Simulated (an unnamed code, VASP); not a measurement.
# AlCu in two plane-wave programs, part 2 of 2

Aim: how closely do two programs agree when they are given the same cell, functional and k mesh? The cell is taken from a series of runs on this material, whose earlier steps may have relaxed, scaled, displaced or heated it; both programs get it as it stands.

VASP 6.6.1 and the unnamed code.

So far: The starting structure; VASP: zone-centre phonons, LDA.

## (3) the unnamed code: zone-centre phonons, LDA

Level of this step: the unnamed code beside VASP: Kohn-Sham DFT, plane waves, LDA (unnamed code).

The unnamed code runs on its default PAW (the set named soft_2) files.

The same cell, functional (in two slightly different forms), mesh and smearing now go to the unnamed code, which takes its cutoff from its data sets.

input.yaml reads:

```yaml
crystal:
  lattice:
    - [2.922485852, 0.0, 0.0]
    - [0.0, 2.922485852, 0.0]
    - [0.0, 0.0, 2.922485852]
  atoms:
    - { symbol: Al, position: [0.0, 0.0, 0.0] }
    - { symbol: Cu, position: [0.5, 0.5, 0.5] }
kpoints:
  mp_grid: { grid: [12, 12, 12] }
hamiltonian:
  xc: lda
scf:
  occupations: { method: fermi_dirac, width: 0.1 }
output:
  eigenvalues: true
phonons:
  method: dfpt
  qmesh: [3, 3, 3]
  temperatures: { t_max: 1000, t_step: 50 }
  qpath:
    path:
      - [[0.0, 0.0, 0.0], [0.0, 0.5, 0.0], [0.5, 0.5, 0.0], [0.0, 0.0, 0.0], [0.5, 0.5, 0.5], [0.0, 0.5, 0.0]]
      - [[0.5, 0.5, 0.5], [0.5, 0.5, 0.0]]
    npoints: 12
```

On the command line:

```bash
$ dft run input.yaml --threads 2 --pin off --max-ram 5120MiB --backend cpu --events-out ev --progress --plain --runs-dir out
```

Numbers of over 12 decimals in the logs are rounded to 6 here.

The log of the run:

```text
Engine: dft, aarch64-unknown-linux-gnu
Pseudopotentials: kind: paw
Pseudopotential: Al, paw, valence charge 3, recommended cutoff 420 eV (normal), Al.paw
Pseudopotential: Cu, paw, valence charge 19, recommended cutoff 420 eV (normal), Cu.paw
Functional definition: SPW92
  exchange = slater_x
  correlation = pw_c
Crystal: 2 atoms, lattice volume = 24.961 Å³
Basis set: ecut = 420 eV, 461 PW (Γ), exchange–correlation on 40×40×40 points (8 copies of the dense FFT grid, shifted against one another)
Bands: 15, of which v1, the nominal top of the filled ones, is band 11 counted from 1 (10 counted from 0)
Symmetry: 48 space group operations
k-points: 84 of 1728
Non-local potential: Al, projectors of the file, l = 0: 2, l = 1: 2, l = 2: 1
Non-local potential: Cu, projectors of the file, l = 0: 3, l = 1: 2, l = 2: 3, l = 3: 1
PAW form: soft (Blöchl's): semilocal exchange-correlation on the pseudo side does not see the compensation charge
PAW frozen core: Al, regenerated for the run's functional, and the local potential with it (the file was generated under x = pbe(κ = 0.804, μ = 0.219515), c = pbe(β = 0.066725))
PAW frozen core: Cu, regenerated for the run's functional, and the local potential with it (the file was generated under x = pbe(κ = 0.804, μ = 0.219515), c = pbe(β = 0.066725))
PAW one-centre angular grid: Al, 110 points (default); XC on 64 Gauss nodes
PAW one-centre angular grid: Cu, 590 points (default); XC on 64 Gauss nodes
Initial density: superposition of atomic densities (neutral atoms: chi_scale 0, normalization atom), corrected by the library's trained network
Initial wavefunctions: pseudopotential atomic-orbital guess
Functional: x = slater, c = lda
SCF iter   1: F=—  HF=-7068.952650 eV  |F-HF|=—  |Δ(HF+E_count)|=         —  Δρ=1.79e-2  dr2=3.43e-2  ethr=1.77e-3  ⟨swp⟩=4.3  Hψ=5694  notcnv=0
preconditioner: auto → none  [metal: Δε(μ)=0.062 eV  Ē_g=10.236 eV  σ=0.100 eV  W_gap=0.15  n_scr=6 (ndim 8)  ℏωp=27.8 eV  f_vac=0.000  D(μ)=0.50/eV (n_scr^D=0)  sad-step TF]
SCF iter   2: F=—  HF=-7068.944955 eV  |F-HF|=—  |Δ(HF+E_count)|=   7.69e-3  Δρ=2.93e-3  dr2=1.27e-3  ethr=1.56e-4  ⟨swp⟩=2.0  Hψ=2737  notcnv=0  defer=1
SCF iter   3: F=—  HF=-7068.944550 eV  |F-HF|=—  |Δ(HF+E_count)|=   4.05e-4  Δρ=1.88e-3  dr2=3.72e-4  ethr=5.79e-6  ⟨swp⟩=1.9  Hψ=1769  notcnv=0  defer=1
SCF iter   4: F=—  HF=-7068.944469 eV  |F-HF|=—  |Δ(HF+E_count)|=   8.15e-5  Δρ=6.06e-4  dr2=4.03e-5  ethr=1.69e-6  ⟨swp⟩=1.0  Hψ=1259  notcnv=0  defer=1
SCF iter   5: F=—  HF=-7068.944459 eV  |F-HF|=—  |Δ(HF+E_count)|=   1.04e-5  Δρ=1.01e-4  dr2=1.20e-6  ethr=1.83e-7  ⟨swp⟩=1.0  Hψ=1259  notcnv=0  defer=1
SCF iter   6: F=—  HF=-7068.944468 eV  |F-HF|=—  |Δ(HF+E_count)|=   9.54e-6  Δρ=9.48e-6  dr2=1.04e-8  ethr=5.44e-9  ⟨swp⟩=1.3  Hψ=1294  notcnv=0  defer=1
SCF iter   7: F=—  HF=-7068.944468 eV  |F-HF|=—  |Δ(HF+E_count)|=  7.19e-10  Δρ=6.58e-7  dr2=4.86e-11  ethr=4.72e-11  ⟨swp⟩=2.1  Hψ=1762  notcnv=0  defer=1
SCF iter   8: F=-7068.944468 eV  HF=-7068.944468 eV  |F-HF|=5.46e-12  |Δ(HF+E_count)|=  1.09e-11  Δρ=5.88e-8  dr2=2.75e-13  ethr=1.00e-12  ⟨swp⟩=4.9  Hψ=4799  notcnv=0
SCF 1 converged in 8 iterations: F = -7068.944468 eV  dr2 = 2.75e-13
  greatest PAW one-centre occupation: 1.000 electrons in one spin orbital (limit 2), on the Cu atom at site 1 (counted from 0), in its partial waves of l = 0
Initial density: read from a saved state, or passed on in memory by an earlier SCF of this step, an earlier step, the calling program or the single point that the run made first
iter 1 solved again at ethr=2.05e-9 eV; its pass at ethr=3.10e-3 eV (dr2=4.51e-7 eV) is discarded
SCF iter   1: F=—  HF=-7068.944468 eV  |F-HF|=—  |Δ(HF+E_count)|=         —  Δρ=6.35e-8  dr2=4.00e-13  ethr=2.05e-9  ⟨swp⟩=3.7  Hψ=9839  notcnv=0
eigensolver tolerance schedule: the retry pair's looser diagonalisation over-reported the residual by 1127593.68 of it (diagonalisation noise at 2.93 of the residual, at the tolerance the schedule requests for it); recorded, not acted on — ethr = c·dr2/N_el stays at c = 1.0e-1
preconditioner: auto → none  [metal: Δε(μ)=0.025 eV  Ē_g=10.293 eV  σ=0.100 eV  W_gap=0.06  n_scr=6 (ndim 8)  ℏωp=27.8 eV  f_vac=0.000  D(μ)=0.51/eV (n_scr^D=0)]
iter 2 did not close the SCF: its close was put off for the readings that it lacked (scf_convergence_deferred on its scf_iter line)
SCF iter   2: F=-7068.944468 eV  HF=-7068.944468 eV  |F-HF|=0.00e0  |Δ(HF+E_count)|=  3.71e-10  Δρ=3.57e-8  dr2=3.25e-13  ethr=1.00e-12  ⟨swp⟩=2.2  Hψ=2028  notcnv=0
iter 3 did not close the SCF: its close was put off for the readings that it lacked (scf_convergence_deferred on its scf_iter line)
SCF iter   3: F=-7068.944468 eV  HF=-7068.944468 eV  |F-HF|=4.55e-12  |Δ(HF+E_count)|=  9.09e-13  Δρ=2.21e-8  dr2=1.20e-13  ethr=1.00e-12  ⟨swp⟩=1.0  Hψ=1260  notcnv=0
iter 4 did not close the SCF: its close was put off for the readings that it lacked (scf_convergence_deferred on its scf_iter line)
SCF iter   4: F=-7068.944468 eV  HF=-7068.944468 eV  |F-HF|=2.73e-12  |Δ(HF+E_count)|=  9.09e-13  Δρ=7.32e-9  dr2=7.00e-15  ethr=1.00e-12  ⟨swp⟩=1.0  Hψ=1260  notcnv=0
iter 5 did not close the SCF: its close was put off for the readings that it lacked (scf_convergence_deferred on its scf_iter line)
SCF iter   5: F=-7068.944468 eV  HF=-7068.944468 eV  |F-HF|=1.82e-12  |Δ(HF+E_count)|=  1.82e-12  Δρ=1.86e-9  dr2=2.68e-16  ethr=1.00e-12  ⟨swp⟩=1.0  Hψ=1260  notcnv=0
SCF iter   6: F=-7068.944468 eV  HF=-7068.944468 eV  |F-HF|=9.09e-13  |Δ(HF+E_count)|=  9.09e-13  Δρ=8.14e-10  dr2=8.63e-17  ethr=1.00e-12  ⟨swp⟩=1.0  Hψ=2856  notcnv=0
SCF 2 converged in 6 iterations: F = -7068.944468 eV  dr2 = 8.63e-17
phonons: the bands overlap, so this run is a metal and interpolates without the dipole-dipole term. If the crystal is really an insulator or semiconductor, its LO-TO splitting is missing
NSCF: frozen V_eff on 84 k-points
NSCF: frozen V_eff on 196 k-points
DFPT response loops at q = (0, 0, 0) (fractional): preconditioner auto → Kerker (q_TF=auto, 2.671 Å⁻¹) (partly filled bands, converged f_vac=0.000); β = 1.00, the filter's whole step (`scf.mixing.beta` (0.50) is not read by the response loops under this deck's `scf.mixing.preconditioner`; to damp them name `kerker` or `kerker_dos`, under which they read `scf.mixing.beta`, and type it under 1.00, their step now; both keys bind the ground state too); Broyden in place of MSR1
NSCF: frozen V_eff on 1176 k-points
DFPT response loops at q = (0, 0, 0.333333) (fractional): mixed as the last ones told, above
NSCF: frozen V_eff on 2016 k-points
DFPT response loops at q = (0, 0.333333, 0.333333) (fractional): mixed as the last ones told, above
NSCF: frozen V_eff on 1872 k-points
DFPT response loops at q = (0.333333, 0.333333, 0.333333) (fractional): mixed as the last ones told, above
SCF converged after 8 iterations
Free energy (F): -7068.944468 eV
Harris-Foulkes:  -7068.944468 eV  (|F-HF|=5.46e-12)
Internal energy: -7068.927540 eV  (E = F + TS)
E sigma→0 (E₀):  -7068.936004 eV
Entropy (-TS):   -0.016928 eV (-8.464 meV/atom)
Fermi energy:    14.021711 eV
--- Per-component energies (eV) ---
  E_band       = -414.006454
  E_kinetic    = 326.697795
  E_local      = -5099.883823  (includes V_loc(G=0)·N_el)
  E_nonlocal   = 401.416232
  E_hartree    = 2278.250298
  E_xc         = -130.621474
  E_vxc        = -147.730695  (∫ρ·V_xc dr)
  E_paw        = -2033.785899  (= ΣΔE_a)
  E_vpaw       = -451.006784  (= ΣTr[D̂ρ^β])
  E_aug_tail   = 0.000203  (compensation charges beyond the density's cutoff)
  E_ewald      = -2811.506249
  E_core_change = 0.505377  (= ΣΔE_core)
  E_smearing   = -0.016928  (= −TS)
  E_closure    = 0.000000  (closes the sum)
  Σ components = -7068.944468   (vs F -7068.944468, Δ=0.00e0)
--- Band table (eV; the first three rows and the last of 84) ---
  k-point 0: bands = [... 7 lower, 9.8780, 9.8780, 9.8780, 18.0185, 18.0185, 18.0185, 20.5391, 20.5391]
  k-point 1: bands = [... 7 lower, 9.8416, 9.8416, 9.8821, 16.7020, 18.1676, 18.1676, 20.5758, 21.6417]
  k-point 2: bands = [... 7 lower, 9.7452, 9.7452, 9.8933, 14.7098, 18.6028, 18.6028, 20.6839, 22.8719]
  k-point 83: bands = [... 7 lower, 10.3378, 10.3378, 14.6260, 14.6260, 14.6260, 16.2736, 16.4512, 16.4512]
--- Phonons (Γ-DFPT): 2 representative perturbations + reference (Σ response iterations 7) ---
  ASR residual: 6.947e-5 → 0.000e0 eV/Å²; symmetrization residual: 4.654e-6 eV/Å²
  ASR residual per site (eV/Å²): 2.50e-6 6.95e-5
  Γ frequencies (cm⁻¹): 0.00 0.00 0.00 258.57 258.57 258.57
--- Phonons (arbitrary-q DFPT): 4 irreducible q on the 3×3×3 mesh ---
  q = [0.0000, 0.0000, 0.0000] (star 1, of the zone-centre solve; hermiticity 2.00e-6, symmetrization 8.32e-12): -0.00 -0.00 0.00 258.57 258.57 258.57
  q = [0.0000, 0.0000, 0.3333] (star 6, 4 solved perturbations in 1848 linear systems a pass and spin channel, the states on 588 of 1728 k-point pairs; hermiticity 5.44e-7, symmetrization 4.43e-11): 114.28 114.28 139.91 241.38 241.38 316.91
  q = [0.0000, 0.3333, 0.3333] (star 12, 4 solved perturbations in 3108 linear systems a pass and spin channel, the states on 1008 of 1728 k-point pairs; hermiticity 3.15e-7, symmetrization 8.14e-11): -10.69 133.69 144.93 240.95 310.09 313.57
  q = [0.3333, 0.3333, 0.3333] (star 8, 2 solved perturbations on 936 of 1728 k-point pairs; hermiticity 3.54e-7, symmetrization 1.98e-12): 90.88 90.88 114.16 288.19 288.19 311.88
  sum rule: each row above includes the acoustic sum rule's correction from the zone centre's row sums; it moved no ω² by more than (0.55 cm⁻¹)²
  mesh force constants: q→R imaginary residual 0.00e0; ASR residual 6.947e-5 → 0.000e0 eV/Å²; symmetrization residual 7.105e-15 eV/Å²
  interpolated dispersion: 74 rows × 6 modes
  density of states and harmonic sums: on the 21×21×21 q-mesh, interpolated from the force constants of a 3×3×3 supercell (no non-analytic term)
  largest difference from the sums on the solved wave vectors: F 1.23e-1 eV, S 1.65e-4 and C_V 4.15e-5 eV/K
  zero-point energy: 0.072053 eV/cell   skipped modes (ω ≤ 0): 29, of them read as no rigid motion or as one in doubt: 26 (7.386e-2 modes/cell left out, lowest -38.59 cm⁻¹)   left out of the sums: 1.24e-2 of the cell's modes: C_V's classical limit lies that fraction below 3 k_B per atom; for a crystal, a wire or a layer, F and S can be off by more, and a phonons.interpolated_qmesh denser along its periods is the remedy for the sampling
```

Run time: 98 s. Hardware: 2 threads of Arm Neoverse V2, shared host; peak memory 1.2 GiB.

## (4) Comparison

Known differences besides the potentials themselves: the two LDA forms differ slightly; VASP's run holds the zone centre alone; the data sets hold 22 valence electrons in the unnamed code (on its default PAW (the set named soft_2) files) and 14 in VASP; the cutoff is 420 eV in the unnamed code and 600 eV in VASP; VASP's log shows a relativistic correction to its local exchange, the unnamed code's none. Total energies have different zeros and are not compared.

Compared:

| quantity | unnamed code | VASP | difference |
| --- | --- | --- | --- |
| optical mode 1 to 3 (cm⁻¹) | 258.6 | 259.7 | -0.45 % |

Modes are paired by rising frequency, not by their patterns, so a pair may set unlike modes beside each other; they are those without the splitting of longitudinal modes.

## (5) Outcome

* r.m.s. difference of the optical zone-centre modes, each program's sorted by frequency (zone-centre phonons, LDA): 1.2 cm⁻¹

The r.m.s. difference of the optical zone-centre modes, each program's sorted by frequency is 1.2 cm⁻¹ (zone-centre phonons, LDA). The data sets hold unlike numbers of valence electrons (22 in the unnamed code and 14 in VASP), so part of the differences may come from the potentials. Such differences can come from data sets, numerical settings and the points named under the comparisons, not from the functional's error against experiment.

[Lines on the potential files, build, host, timing and source positions are cut from VASP's logs without a mark.]

[Logs are printed without paths, hosts, clocks, repeated set-up lines and the standing remarks that a program may print on its own settings, such as how far it seeks lower states.]

[Hosts, paths, dates, database ids (printed as entryN), source tags and the programs' standing remarks are cut or masked in the printed files.]

[VASP runs that did not converge can be left out without a line of their own.]
